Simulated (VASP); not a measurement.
# BiSb (R3m) in VASP: a series of runs, part 3 of 3

VASP 6.6.1. Earlier steps stand in the parts before.

## 5. Single point, r2SCAN (strain -0.030 along x and y, +0.015 along z)

The input, POSCAR:

```
BiSb
1.0
    2.1595067688      1.2467918143      4.0347768135
   -2.1595067688      1.2467918143      4.0347768135
    0.0000000000     -2.4935836286      4.0347768136
Sb Bi
1 1
Direct
    0.7680311600      0.7680311600      0.7680311600
    0.2319674900      0.2319674900      0.2319674900
```

The input, INCAR.step1:

```
SYSTEM = BiSb
ALGO = Normal
EDIFF = 1E-4
ENCUT = 520
GGA = PE
ISMEAR = 0
LASPH = .True.
LCHARG = .False.
LREAL = .False.
LWAVE = .True.
NBANDS = 17
NELM = 100
PREC = Accurate
SIGMA = 0.03
```

The input, INCAR.step2:

```
SYSTEM = BiSb
ALGO = Normal
EDIFF = 1E-6
ENCUT = 520
ISIF = 2
ISMEAR = 0
ISTART = 1
LASPH = .True.
LCHARG = .False.
LMIXTAU = .True.
LREAL = .False.
LWAVE = .False.
METAGGA = R2SCAN
NBANDS = 17
NELM = 100
PREC = Accurate
SIGMA = 0.03
```

The input, KPOINTS:

```
k-points
0
Gamma
  9 9 9
  0 0 0
```

Potentials or basis: VASP PAW PBE potentials, release 64 (Sb, Bi_d).

Command:

```bash
> cat potpaw_PBE.64/Sb/POTCAR potpaw_PBE.64/Bi_d/POTCAR > POTCAR
> cp INCAR.step1 INCAR
> mpirun -np 1 vasp_std > vasp.out
> cp INCAR.step2 INCAR
> mpirun -np 1 vasp_std > vasp.out
```

OUTCAR:

```text
SYSTEM = BiSb
   EDIFF = 1E-6
   ENCUT = 520
   ISIF = 2
   ISMEAR = 0
   ISTART = 1
   LASPH = .True.
   LREAL = .False.
   METAGGA = R2SCAN
   NELM = 100
   PREC = Accurate

 ion  position               nearest neighbor table
   1  0.768  0.768  0.768-   2 2.95   2 2.95   2 2.95   2 3.50   2 3.50   2 3.50
   2  0.232  0.232  0.232-   1 2.95   1 2.95   1 2.95   1 3.50   1 3.50   1 3.50

  LATTYP: Found a trigonal (rhomboedric) cell.
 ALAT       =     4.7431406523
 COS(alpha) =     0.5854211636

  Lattice vectors:

 A1 = (   2.1595067688,   1.2467918143,   4.0347768135)
 A2 = (  -2.1595067688,   1.2467918143,   4.0347768135)
 A3 = (   0.0000000000,  -2.4935836286,   4.0347768136)

Analysis of symmetry for initial positions (statically):
=====================================================================
 Subroutine PRICEL returns:
 Original cell was already a primitive cell.

 Routine SETGRP: Setting up the symmetry group for a
 trigonal (rhombohedral) supercell.

 Subroutine GETGRP returns: Found  6 space group operations
 (whereof  6 operations were pure point group operations)
 out of a pool of 12 trial point group operations.

The static configuration has the point symmetry C_3v.

Analysis of symmetry for dynamics (positions and initial velocities):
=====================================================================
 Subroutine PRICEL returns:
 Original cell was already a primitive cell.

 Routine SETGRP: Setting up the symmetry group for a
 trigonal (rhombohedral) supercell.

 Subroutine GETGRP returns: Found  6 space group operations
 (whereof  6 operations were pure point group operations)
 out of a pool of 12 trial point group operations.

The dynamic configuration has the point symmetry C_3v.

 Subroutine INISYM returns: Found  6 space group operations
 (whereof  6 operations are pure point group operations),
 and found     1 'primitive' translations

----------------------------------------------------------------------------------------

                                     Primitive cell

  volume of cell :      65.1807

  direct lattice vectors                    reciprocal lattice vectors
     2.159506769  1.246791814  4.034776813     0.231534352  0.133676420  0.082615061
    -2.159506769  1.246791814  4.034776813    -0.231534352  0.133676420  0.082615061
     0.000000000 -2.493583629  4.034776814     0.000000000 -0.267352841  0.082615061

  length of vectors
     4.743140652  4.743140652  4.743140652     0.279826356  0.279826356  0.279826356

  position of ions in fractional coordinates (direct lattice)
     0.768031160  0.768031160  0.768031160
     0.231967490  0.231967490  0.231967490

  ion indices of the primitive-cell ions
   primitive index   ion index
                 1           1
                 2           2

----------------------------------------------------------------------------------------

 KPOINTS: k-points

Automatic generation of k-mesh.
 Grid dimensions read from file:
 generate k-points for:    9    9    9

 Generating k-lattice:

  Cartesian coordinates                     Fractional coordinates (reciprocal lattice)
     0.025726039  0.014852936  0.009179451     0.111111111  0.000000000  0.000000000
    -0.025726039  0.014852936  0.009179451     0.000000000  0.111111111  0.000000000
     0.000000000 -0.029705871  0.009179451     0.000000000  0.000000000  0.111111111

  Length of vectors
     0.031091817  0.031091817  0.031091817

  Shift w.r.t. Gamma in fractional coordinates (k-lattice)
     0.000000000  0.000000000  0.000000000

 Subroutine IBZKPT returns following result:
 ===========================================

 Found     85 irreducible k-points:

 Following reciprocal coordinates:
            Coordinates               Weight
  0.000000  0.000000  0.000000      1.000000
  0.111111  0.000000  0.000000      6.000000
  0.222222  0.000000  0.000000      6.000000
  0.333333 -0.000000  0.000000      6.000000
  0.444444  0.000000  0.000000      6.000000
  0.111111  0.111111  0.000000      6.000000
[... 16 lines left out ...]
 -0.333333  0.333333  0.000000      6.000000
  0.444444  0.444444  0.000000      6.000000
 [... further k-points ...]
   k-points           NKPTS =     85   k-points in BZ     NKDIM =     85   number of bands    NBANDS=     17
   number of dos      NEDOS =    301   number of ions     NIONS =      2
   total plane-waves  NPLWV =  46656
   dimension x,y,z NGX =    36 NGY =   36 NGZ =   36
   dimension x,y,z NGXF=    72 NGYF=   72 NGZF=   72
   ions per type =               1   1
   NGX,Y,Z   is equivalent  to a cutoff of  12.62, 12.62, 12.62 a.u.
   NGXF,Y,Z  is equivalent  to a cutoff of  25.24, 25.24, 25.24 a.u.
 SYSTEM =  BiSb
   PREC   = accura    normal or accurate (medium, high low for compatibility)
   ISTART =      1    job   : 0-new  1-cont  2-samecut
   ICHARG =      0    charge: 1-file 2-atom 10-const
   ISPIN  =      1    spin polarized calculation?
   LNONCOLLINEAR =      F non collinear calculations
   LSORBIT =      F    spin-orbit coupling
   LASPH  =      T    aspherical Exc in radial PAW
   ENCUT  =  520.0 eV  38.22 Ry    6.18 a.u.   8.82  8.82  8.82*2*pi/ulx,y,z
   NELM   =    100;   NELMIN=  2; NELMDL=  0     # of ELM steps
   EDIFF  = 0.1E-05   stopping-criterion for ELM
   LREAL  =      F    real-space projection
   EDIFFG = 0.1E-04   stopping-criterion for IOM
   NSW    =      0    number of steps for IOM
   IBRION =     -1    ionic relax: 0-MD 1-quasi-New 2-CG
   NFREE  =      0    steps in history (QN), initial steepest desc. (CG)
   ISIF   =      2    stress and relaxation
   ISYM   =      2    0-nonsym 1-usesym 2-fastsym
   POTIM  = 0.5000    time-step for ionic-motion
   TEBEG  =    0.0;   TEEND  =   0.0 temperature during run
   PSTRESS=    0.0 pullay stress
   NELECT =      20.0000    total number of electrons
   NUPDOWN=      -1.0000    fix difference up-down
   EMIN   =  10.00;   EMAX   =-10.00  energy-range for DOS
   EFERMI =   0.00;   METHOD = LEGACY
   ISMEAR =     0;   SIGMA  =   0.03  broadening in eV -4-tet -1-fermi 0-gaus
   EFERMI_NEDOS =   21; number of points for ismear=-14 and -15
   IALGO  =     38    algorithm
   IMIX   =      4    mixing-type and parameters
     AMIX     =   0.40;   BMIX     =  1.00
     AMIX_MAG =   1.60;   BMIX_MAG =  1.00
  volume/ion in A,a.u.               =      32.59       219.93
  Fermi-wavevector in a.u.,A,eV,Ry     =   1.104193  2.086623 16.588803  1.219243
  Thomas-Fermi vector in A             =   2.240662
   LORBIT       =      0    0 simple, 1 ext, 2 COOP (PROOUT), +10 PAW based schemes
   METAGGA = R2SCAN    functional components
   LHFCALC =     F    Hartree Fock is set to
   AEXX    =    0.0000 exact exchange contribution
   IVDW    =     0    specifies the selected vdW correction
   LEPSILON=     F    determine dielectric tensor
   LRPA    =     F    only Hartree local field effects (RPA)
 non-spin polarized calculation
 Gauss-broadening in eV      SIGMA  =   0.03
  energy-cutoff  :      520.00
  volume of cell :       65.18
 maximum number of plane-waves:      1767
   NGX = 17   NGY = 17   NGZ = 17

 number of electron      20.0000003 magnetization

 Free energy of the ion-electron system (eV)
  ---------------------------------------------------
  ext. energy  EPLUGINS =         0.00000000
  ---------------------------------------------------
  free energy    TOTEN  =       -84.18904623 eV

  energy without entropy =      -84.18892033  energy(sigma->0) =      -84.18898328

 E-fermi :   6.8717     XC(G=0): -10.1006

 val. band max:        6.8449900110   @ k =   0.4444   0.3333   0.3333
 cond. band min:       6.8984651921   @ k =   0.4444   0.0000   0.0000
 fundamental gap:      0.0534751810
 Fermi energy:         6.8717276018

 k-point     1 :       0.0000    0.0000    0.0000
  band No.  band energies     occupation
      1     -16.9633      2.00000
      2     -16.9633      2.00000
      3     -16.9363      2.00000
      4     -16.9361      2.00000
      5     -16.9361      2.00000
      6      -6.9127      2.00000
[... 9 lines left out ...]
     16      12.9501      0.00000
     17      13.8457      0.00000
[... 441 lines left out ...]
 k-point    24 :       0.4444    0.4444    0.0000
  band No.  band energies     occupation
      1     -16.9822      2.00000
      2     -16.9533      2.00000
      3     -16.9433      2.00000
      4     -16.9256      2.00000
      5     -16.9202      2.00000
      6      -5.0050      2.00000
[... 9 lines left out ...]
     16      16.6269      0.00000
     17      17.5234      0.00000

 [... further k-points ...]

------------------------ aborting loop because EDIFF is reached ----------------------------------------

  FORCE on cell =-STRESS in cart. coord.  units (eV):
  Direction    XX          YY          ZZ          XY          YZ          ZX
  --------------------------------------------------------------------------------------
  -------------------------------------------------------------------------------------
  Total        1.4432720      1.4432720      0.5939463      0.0000000     -0.0000000      0.0000000
  in kB       35.4763953     35.4763953     14.5995160      0.0000000     -0.0000000      0.0000000
  external PRESSURE =      28.5174355 kB  Pullay stress =       0.0000000 kB

 VOLUME and BASIS-vectors are now :
 -----------------------------------------------------------------------------
  energy-cutoff  :      520.00
  volume of cell :       65.18
      direct lattice vectors                 reciprocal lattice vectors
     2.159506769  1.246791814  4.034776813     0.231534352  0.133676420  0.082615061
    -2.159506769  1.246791814  4.034776813    -0.231534352  0.133676420  0.082615061
     0.000000000 -2.493583629  4.034776814     0.000000000 -0.267352841  0.082615061

 POSITION                                       TOTAL-FORCE (eV/Angst)
 -----------------------------------------------------------------------------------
      0.00000      0.00000      9.29650         0.000000      0.000000     -0.140372
      0.00000      0.00000      2.80781         0.000000     -0.000000      0.140372
 -----------------------------------------------------------------------------------
    total drift:                               -0.000000      0.000000     -0.002851

  FREE ENERGIE OF THE ION-ELECTRON SYSTEM (eV)
  ---------------------------------------------------
  free  energy   TOTEN  =       -84.1890462330 eV

  energy  without entropy=      -84.1889203329  energy(sigma->0) =      -84.18898328
```

OUTCAR.step1:

```text
SYSTEM = BiSb
   EDIFF = 1E-4
   ENCUT = 520
   GGA = PE
   ISMEAR = 0
   LASPH = .True.
   LREAL = .False.
[... 701 lines left out ...]
      0.00000      0.00000      9.29650         0.000000      0.000000     -0.349164
      0.00000      0.00000      2.80781         0.000000      0.000000      0.349164
 -----------------------------------------------------------------------------------
    total drift:                               -0.000000      0.000000      0.002203

  FREE ENERGIE OF THE ION-ELECTRON SYSTEM (eV)
  ---------------------------------------------------
  free  energy   TOTEN  =        -7.9830547671 eV

  energy  without entropy=       -7.9827766362  energy(sigma->0) =       -7.98291570
```

It took 9.6 min on 1 thread of Oxide Virtual Turin-like, shared host; peak memory 0.25 GiB.

Results:

```
Free energy            : -84.1890 eV
Pressure               : 2.9 GPa
Largest force          : 0.140 eV/Å
Band gap on the k mesh : 0.05 eV (least direct gap 0.69 eV)
```

Forces on the atoms (eV/Å):
```
Sb   0.000  0.000 -0.140
Bi   0.000  0.000  0.140
```

Stress tensor (GPa, compression positive):
```
3.55 0.00 0.00
0.00 3.55 0.00
0.00 0.00 1.46
```

Caveat: the cell differs from its parent crystal (strain -0.030 along x and y, +0.015 along z); the PAW data sets were made with another functional, which shifts forces and pressure a little; spin-orbit coupling is left out, which moves the levels of the heavy elements.

## 6. Single point, r2SCAN (strain -0.030 along x and y, +0.030 along z)

The input, POSCAR:

```
BiSb
1.0
    2.1595067688      1.2467918143      4.0944040571
   -2.1595067688      1.2467918143      4.0944040571
    0.0000000000     -2.4935836286      4.0944040571
Sb Bi
1 1
Direct
    0.7680311600      0.7680311600      0.7680311600
    0.2319674900      0.2319674900      0.2319674900
```

The input, INCAR.step1:

```
SYSTEM = BiSb
PREC     = Accurate       ! precision mode
ENCUT    = 520            ! plane-wave cutoff, eV
ISMEAR   = 0              ! smearing method
SIGMA    = 0.03           ! smearing width, eV
LREAL    = .FALSE.        ! projectors in reciprocal space
LASPH    = .TRUE.         ! aspherical terms in the spheres
NELM     = 80             ! most SCF steps
NBANDS   = 17             ! bands
GGA      = PE             ! functional
ALGO     = Normal         ! electronic algorithm
EDIFF    = 1E-4           ! SCF threshold, eV
LWAVE    = .TRUE.         ! write WAVECAR
LCHARG   = .FALSE.        ! write CHGCAR
```

The input, INCAR.step2:

```
SYSTEM = BiSb
PREC     = Accurate       ! precision mode
ENCUT    = 520            ! plane-wave cutoff, eV
EDIFF    = 1E-6           ! SCF threshold, eV
ISMEAR   = 0              ! smearing method
SIGMA    = 0.03           ! smearing width, eV
LREAL    = .FALSE.        ! projectors in reciprocal space
LASPH    = .TRUE.         ! aspherical terms in the spheres
NELM     = 80             ! most SCF steps
ALGO     = Normal         ! electronic algorithm
ISIF     = 2              ! what is computed and relaxed
LWAVE    = .FALSE.        ! write WAVECAR
LCHARG   = .FALSE.        ! write CHGCAR
METAGGA  = R2SCAN         ! meta-GGA
LMIXTAU  = .TRUE.       
NBANDS   = 17             ! bands
ISTART   = 1
```

The input, KPOINTS:

```
regular mesh
0
G
  9 9 9
  0 0 0
```

Potentials or basis: VASP PAW PBE potentials, release 64 (Sb, Bi_d).

Command:

```bash
> cat potpaw_PBE.64/Sb/POTCAR potpaw_PBE.64/Bi_d/POTCAR > POTCAR
> cp INCAR.step1 INCAR
> mpirun -np 1 vasp_std > vasp.out
> cp INCAR.step2 INCAR
> mpirun -np 1 vasp_std > vasp.out
```

It took 10 min on 1 thread of Oxide Virtual Turin-like, shared host; peak memory 0.25 GiB.

Results (log left out):

* Free energy: -84.1956 eV
* Pressure: 2.1 GPa
* Largest force: 0.019 eV/Å
* Band gap on the k mesh: zero (bands 10 and 11 overlap by 0.03 eV)

Forces on the atoms (eV/Å):
```
Sb   0.000  0.000 -0.019
Bi   0.000  0.000  0.019
```

Stress tensor (GPa, compression positive):
```
2.77 0.00 0.00
0.00 2.77 0.00
0.00 0.00 0.63
```

Levels at points of the mesh, in eV from the Fermi level:
```csv
k point,band 6,band 7,band 8,band 9,band 10,band 11,band 12,band 13,band 14,band 15
"(0.00, 0.00, 0.00)",-13.70,-6.45,-2.51,-1.46,-1.46,2.17,2.76,2.76,5.88,6.13
```

Caveat: the cell differs from its parent crystal (strain -0.030 along x and y, +0.030 along z); the PAW data sets were made with another functional, which shifts forces and pressure a little; spin-orbit coupling is left out, which moves the levels of the heavy elements.

## 7. The runs side by side

| cell | gap on the mesh (eV) | pressure (GPa) | largest force (eV/Å) |
| --- | --- | --- | --- |
| a = 4.592 Å, angles 56.1°, 2 atoms | 0.28 | 5.6 | 0.52 |
| a = 4.642 Å, angles 55.4°, 2 atoms | 0.21 | 4.6 | 0.40 |
| a = 4.693 Å, angles 54.8°, 2 atoms | 0.13 | 3.7 | 0.27 |
| a = 4.743 Å, angles 54.2°, 2 atoms | 0.05 | 2.9 | 0.14 |
| a = 4.794 Å, angles 53.5°, 2 atoms | none | 2.1 | 0.02 |

Alike in all rows: task single point; level r2SCAN; potentials or basis VASP PAW PBE potentials, release 64 (Sb, Bi_d); no spin polarisation; k mesh 9 × 9 × 9; cutoff (eV) 520; smearing gaussian 0.03 eV.

Caveats: the PAW data sets were made with another functional, which shifts forces and pressure a little; spin-orbit coupling is left out, which moves the levels of the heavy elements; the cell stands under pressure (at least some runs).

Absolute energies hang on the potentials; compare differences alone.

The gap in the log of VASP goes by the Fermi energy; the results here count the filled bands.